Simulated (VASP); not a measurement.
# CaCu2Si2 (I4/mmm) in VASP: single point with r2SCAN

Aim: the single point of CaCu2Si2 with r2SCAN.

All numbers are computed with VASP 6.6.1; they aren't measurements. Logs are shortened: lines on timing, memory, paths and dates and some standing lists are left out, and cuts for length are marked.

## (1) The cell of the first run

It takes space group I4/mmm (No. 139, tetragonal). Conventional cell: a = 4.117 Å, b = 4.117 Å, c = 10.048 Å, α = 90.00°, β = 90.00°, γ = 90.00°. Ca (site symmetry 4/mmm) has 10 Si at 3.15 to 3.81 Å and 8 Cu at 3.25 Å and 4 Ca at 4.12 Å within 4.2 Å. Si (site symmetry 4mm) has 1 Si at 2.43 Å and 4 Cu at 2.43 Å and 4 Ca at 3.15 Å within 3.2 Å. Within 3.3 Å of Cu (site symmetry -4m2) lie 4 Si at 2.43 Å and 4 Cu at 2.91 Å and 4 Ca at 3.25 Å.

## (2) Single point, r2SCAN

Contents of POSCAR:

```
CaCu2Si2
1.0
   -2.0582564700      2.0582564700      5.0241833700
    2.0582564700     -2.0582564700      5.0241833700
    2.0582564700      2.0582564700     -5.0241833700
Ca Si Cu
1 2 2
Direct
    0.0000000000      0.0000000000      0.0000000000
    0.3792849214      0.3792849214      0.0000000000
    0.6207150786      0.6207150786      0.0000000000
    0.7500000000      0.2500000000      0.5000000000
    0.2500000000      0.7500000000      0.5000000000
```

Contents of INCAR.step1:

```
PREC = Accurate
ENCUT = 520
ISMEAR = -1
SIGMA = 0.1
LREAL = False
LASPH = True
NELM = 100
NBANDS = 28
GGA = PE
ALGO = Normal
EDIFF = 1E-4
LWAVE = True
LCHARG = False
```

Contents of INCAR.step2:

```
PREC = Accurate
ENCUT = 520
EDIFF = 1E-7
ISMEAR = -1
SIGMA = 0.1
LREAL = False
LASPH = True
NELM = 100
ALGO = Normal
ISIF = 2
LWAVE = False
LCHARG = False
METAGGA = R2SCAN
LMIXTAU = True
NBANDS = 28
ISTART = 1
```

Contents of KPOINTS:

```
regular mesh
0
Gamma
  11 11 11
```

Potentials or basis: VASP PAW PBE potentials, release 64 (Ca_sv, Si, Cu).

Run with:

```
> cat potpaw_PBE.64/Ca_sv/POTCAR potpaw_PBE.64/Si/POTCAR potpaw_PBE.64/Cu/POTCAR > POTCAR
> cp INCAR.step1 INCAR
> mpirun -np 1 vasp_std > vasp.out
> cp INCAR.step2 INCAR
> mpirun -np 1 vasp_std > vasp.out
```

OUTCAR:

```text
PREC = Accurate
   ENCUT = 520
   EDIFF = 1E-7
   ISMEAR = -1
   LREAL = False
   LASPH = True
   NELM = 100
   ISIF = 2
   METAGGA = R2SCAN
   ISTART = 1

 ion  position               nearest neighbor table
   1  0.000  0.000  0.000-   3 3.15   3 3.15   3 3.15   2 3.15   3 3.15   2 3.15   2 3.15   2 3.15

   2  0.379  0.379  0.000-   3 2.43   4 2.43   5 2.43   5 2.43   4 2.43   1 3.15   1 3.15   1 3.15
                             1 3.15
   3  0.621  0.621  0.000-   2 2.43   4 2.43   5 2.43   4 2.43   5 2.43   1 3.15   1 3.15   1 3.15
                             1 3.15
   4  0.750  0.250  0.500-   2 2.43   3 2.43   2 2.43   3 2.43
   5  0.250  0.750  0.500-   2 2.43   3 2.43   2 2.43   3 2.43

  LATTYP: Found a body centered tetragonal cell.
 ALAT       =     4.1165129400
 C/A-ratio  =     2.4409899559

  Lattice vectors:

 A1 = (  -2.0582564700,   2.0582564700,   5.0241833700)
 A2 = (   2.0582564700,  -2.0582564700,   5.0241833700)
 A3 = (   2.0582564700,   2.0582564700,  -5.0241833700)

Analysis of symmetry for initial positions (statically):
=====================================================================
 Subroutine PRICEL returns:
 Original cell was already a primitive cell.

 Routine SETGRP: Setting up the symmetry group for a
 body centered tetragonal supercell.

 Subroutine GETGRP returns: Found 16 space group operations
 (whereof 16 operations were pure point group operations)
 out of a pool of 16 trial point group operations.

The static configuration has the point symmetry D_4h.

Analysis of symmetry for dynamics (positions and initial velocities):
=====================================================================
 Subroutine PRICEL returns:
 Original cell was already a primitive cell.

 Routine SETGRP: Setting up the symmetry group for a
 body centered tetragonal supercell.

 Subroutine GETGRP returns: Found 16 space group operations
 (whereof 16 operations were pure point group operations)
 out of a pool of 16 trial point group operations.

The dynamic configuration has the point symmetry D_4h.

 Subroutine INISYM returns: Found 16 space group operations
 (whereof 16 operations are pure point group operations),
 and found     1 'primitive' translations

----------------------------------------------------------------------------------------

                                     Primitive cell

  volume of cell :      85.1382

  direct lattice vectors                    reciprocal lattice vectors
    -2.058256470  2.058256470  5.024183370     0.000000000  0.242924051  0.099518661
     2.058256470 -2.058256470  5.024183370     0.242924051  0.000000000  0.099518661
     2.058256470  2.058256470 -5.024183370     0.242924051  0.242924051  0.000000000

  length of vectors
     5.806484128  5.806484128  5.806484128     0.262518682  0.262518682  0.343546488

  position of ions in fractional coordinates (direct lattice)
     0.000000000  0.000000000  0.000000000
     0.379284921  0.379284921  0.000000000
     0.620715079  0.620715079  0.000000000
     0.750000000  0.250000000  0.500000000
     0.250000000  0.750000000  0.500000000

  ion indices of the primitive-cell ions
   primitive index   ion index
                 1           1
                 2           2
                 3           3
                 4           4
                 5           5

----------------------------------------------------------------------------------------

 KPOINTS: regular mesh

Automatic generation of k-mesh.
 Grid dimensions read from file:
 generate k-points for:   11   11   11

 Generating k-lattice:

  Cartesian coordinates                     Fractional coordinates (reciprocal lattice)
     0.000000000  0.022084005  0.009047151     0.090909091 -0.000000000  0.000000000
     0.022084005  0.000000000  0.009047151    -0.000000000  0.090909091  0.000000000
     0.022084005  0.022084005  0.000000000     0.000000000  0.000000000  0.090909091

  Length of vectors
     0.023865335  0.023865335  0.031231499

  Shift w.r.t. Gamma in fractional coordinates (k-lattice)
     0.000000000  0.000000000  0.000000000

 Subroutine IBZKPT returns following result:
 ===========================================

 Found    126 irreducible k-points:

 Following reciprocal coordinates:
            Coordinates               Weight
  0.000000  0.000000  0.000000      1.000000
  0.090909 -0.000000  0.000000      8.000000
  0.181818 -0.000000  0.000000      8.000000
  0.272727 -0.000000  0.000000      8.000000
  0.363636 -0.000000  0.000000      8.000000
  0.454545 -0.000000  0.000000      8.000000
[... 16 lines left out ...]
 -0.272727  0.181818 -0.000000     16.000000
 -0.181818  0.181818  0.000000      4.000000
 [... further k-points ...]
   k-points           NKPTS =    126   k-points in BZ     NKDIM =    126   number of bands    NBANDS=     28
   number of dos      NEDOS =    301   number of ions     NIONS =      5
   total plane-waves  NPLWV = 110592
   dimension x,y,z NGX =    48 NGY =   48 NGZ =   48
   dimension x,y,z NGXF=    96 NGYF=   96 NGZF=   96
   ions per type =               1   2   2
   NGX,Y,Z   is equivalent  to a cutoff of  13.74, 13.74, 13.74 a.u.
   NGXF,Y,Z  is equivalent  to a cutoff of  27.49, 27.49, 27.49 a.u.
 SYSTEM =  unknown system
   PREC   = accura    normal or accurate (medium, high low for compatibility)
   ISTART =      1    job   : 0-new  1-cont  2-samecut
   ICHARG =      0    charge: 1-file 2-atom 10-const
   ISPIN  =      1    spin polarized calculation?
   LNONCOLLINEAR =      F non collinear calculations
   LSORBIT =      F    spin-orbit coupling
   LASPH  =      T    aspherical Exc in radial PAW
   ENCUT  =  520.0 eV  38.22 Ry    6.18 a.u.  10.80 10.80 10.80*2*pi/ulx,y,z
   NELM   =    100;   NELMIN=  2; NELMDL=  0     # of ELM steps
   EDIFF  = 0.1E-06   stopping-criterion for ELM
   LREAL  =      F    real-space projection
   EDIFFG = 0.1E-05   stopping-criterion for IOM
   NSW    =      0    number of steps for IOM
   IBRION =     -1    ionic relax: 0-MD 1-quasi-New 2-CG
   NFREE  =      0    steps in history (QN), initial steepest desc. (CG)
   ISIF   =      2    stress and relaxation
   ISYM   =      2    0-nonsym 1-usesym 2-fastsym
   POTIM  = 0.5000    time-step for ionic-motion
   TEBEG  =    0.0;   TEEND  =   0.0 temperature during run
   PSTRESS=    0.0 pullay stress
   NELECT =      40.0000    total number of electrons
   NUPDOWN=      -1.0000    fix difference up-down
   EMIN   =  10.00;   EMAX   =-10.00  energy-range for DOS
   EFERMI =   0.00;   METHOD = LEGACY
   ISMEAR =    -1;   SIGMA  =   0.10  broadening in eV -4-tet -1-fermi 0-gaus
   EFERMI_NEDOS =   21; number of points for ismear=-14 and -15
   IALGO  =     38    algorithm
   IMIX   =      4    mixing-type and parameters
     AMIX     =   0.40;   BMIX     =  1.00
     AMIX_MAG =   1.60;   BMIX_MAG =  1.00
  volume/ion in A,a.u.               =      17.03       114.91
  Fermi-wavevector in a.u.,A,eV,Ry     =   1.272682  2.405021 22.037632  1.619720
  Thomas-Fermi vector in A             =   2.405547
   LORBIT       =      0    0 simple, 1 ext, 2 COOP (PROOUT), +10 PAW based schemes
   METAGGA = R2SCAN    functional components
   LHFCALC =     F    Hartree Fock is set to
   AEXX    =    0.0000 exact exchange contribution
   IVDW    =     0    specifies the selected vdW correction
   LEPSILON=     F    determine dielectric tensor
   LRPA    =     F    only Hartree local field effects (RPA)
 non-spin polarized calculation
  energy-cutoff  :      520.00
  volume of cell :       85.14
 maximum number of plane-waves:      2315
 NGX is ok and might be reduce to    48
   NGX = 21   NGY = 21   NGZ = 21

 number of electron      39.9999996 magnetization

 Free energy of the ion-electron system (eV)
  ---------------------------------------------------
  ext. energy  EPLUGINS =         0.00000000
  ---------------------------------------------------
  free energy    TOTEN  =       -48.31548684 eV

  energy without entropy =      -48.26365601  energy(sigma->0) =      -48.28957143

 E-fermi :   6.1042     XC(G=0): -11.3062

 val. band max:        6.1011937065   @ k =   0.3636   0.0909   0.0000
 cond. band min:       6.1275130074   @ k =  -0.2727  -0.4545   0.0909
 fundamental gap:      0.0263193009
 Fermi energy:         6.1042028523

 k-point     1 :       0.0000    0.0000    0.0000
  band No.  band energies     occupation
      1     -36.1635      2.00000
      2     -16.3396      2.00000
      3     -16.3105      2.00000
      4     -16.3105      2.00000
      5      -4.8599      2.00000
      6      -0.7020      2.00000
[... 20 lines left out ...]
     27      11.4144      0.00000
     28      11.9819      0.00000

 k-point     2 :       0.0909   -0.0000    0.0000
  band No.  band energies     occupation
      1     -36.1633      2.00000
      2     -16.3392      2.00000
      3     -16.3157      2.00000
      4     -16.3099      2.00000
      5      -4.7828      2.00000
      6      -0.7871      2.00000
[... 20 lines left out ...]
     27      11.3999      0.00000
     28      11.9124      0.00000

 k-point     3 :       0.1818   -0.0000    0.0000
  band No.  band energies     occupation
      1     -36.1627      2.00000
      2     -16.3381      2.00000
      3     -16.3297      2.00000
      4     -16.3084      2.00000
      5      -4.5583      2.00000
      6      -0.9891      2.00000
[... 20 lines left out ...]
     27      11.6589      0.00000
     28      11.6633      0.00000

 k-point     4 :       0.2727   -0.0000    0.0000
  band No.  band energies     occupation
      1     -36.1619      2.00000
      2     -16.3480      2.00000
      3     -16.3365      2.00000
      4     -16.3064      2.00000
      5      -4.2107      2.00000
      6      -1.2539      2.00000
[... 578 lines left out ...]
     27      11.3823      0.00000
     28      12.2947      0.00000

 k-point    23 :      -0.2727    0.1818   -0.0000
  band No.  band energies     occupation
      1     -36.1612      2.00000
      2     -16.3448      2.00000
      3     -16.3339      2.00000
      4     -16.3240      2.00000
      5      -4.0833      2.00000
      6      -0.8633      2.00000
[... 20 lines left out ...]
     27      11.4724      0.00000
     28      11.8757      0.00000

 k-point    24 :      -0.1818    0.1818    0.0000
  band No.  band energies     occupation
      1     -36.1619      2.00000
      2     -16.3356      2.00000
      3     -16.3289      2.00000
      4     -16.3250      2.00000
      5      -4.3671      2.00000
      6      -0.7563      2.00000
[... 20 lines left out ...]
     27      11.4728      0.00000
     28      12.0101      0.00000

 [... further k-points ...]

------------------------ aborting loop because EDIFF is reached ----------------------------------------

  FORCE on cell =-STRESS in cart. coord.  units (eV):
  Direction    XX          YY          ZZ          XY          YZ          ZX
  --------------------------------------------------------------------------------------
  -------------------------------------------------------------------------------------
  Total       -2.5087529     -2.5087529     -2.8731102      0.0000000     -0.0000000     -0.0000000
  in kB      -47.2110895    -47.2110895    -54.0677649      0.0000000     -0.0000000     -0.0000000
  external PRESSURE =     -49.4966480 kB  Pullay stress =       0.0000000 kB

 VOLUME and BASIS-vectors are now :
 -----------------------------------------------------------------------------
  energy-cutoff  :      520.00
  volume of cell :       85.14
      direct lattice vectors                 reciprocal lattice vectors
    -2.058256470  2.058256470  5.024183370     0.000000000  0.242924051  0.099518661
     2.058256470 -2.058256470  5.024183370     0.242924051  0.000000000  0.099518661
     2.058256470  2.058256470 -5.024183370     0.242924051  0.242924051  0.000000000

 POSITION                                       TOTAL-FORCE (eV/Angst)
 -----------------------------------------------------------------------------------
      0.00000      0.00000      0.00000         0.000000      0.000000     -0.000000
      0.00000      0.00000      3.81119        -0.000000     -0.000000      0.020161
      0.00000      0.00000      6.23717        -0.000000     -0.000000     -0.020161
      0.00000      2.05826      2.51209         0.000000      0.000000      0.000000
      2.05826      0.00000      2.51209         0.000000      0.000000     -0.000000
 -----------------------------------------------------------------------------------
    total drift:                                0.000000     -0.000000      0.000000

  FREE ENERGIE OF THE ION-ELECTRON SYSTEM (eV)
  ---------------------------------------------------
  free  energy   TOTEN  =       -48.3154868436 eV

  energy  without entropy=      -48.2636560120  energy(sigma->0) =      -48.28957143
```

It took 21 min on 1 thread of Intel Xeon Platinum 8488C (Sapphire Rapids), shared host; peak memory 0.56 GiB.

What came out:

```
Free energy            : -48.3155 eV
Pressure               : -4.9 GPa
Largest force          : 0.020 eV/Å
Band gap on the k mesh : zero (bands 20 and 21 overlap by 2.88 eV)
```

Forces in eV/Å, atoms in the order of the input:
```
Ca   0.000  0.000  0.000
Si   0.000  0.000  0.020
Si   0.000  0.000 -0.020
Cu   0.000  0.000  0.000
Cu   0.000  0.000  0.000
```

Stress tensor (GPa, compression positive):
```
-4.72  0.00  0.00
 0.00 -4.72  0.00
 0.00  0.00 -5.41
```

Caveat: the cell stands under tension; the PAW data sets were made with another functional, which shifts forces and pressure a little.

The gap in the log of VASP goes by the Fermi energy; the results here count the filled bands.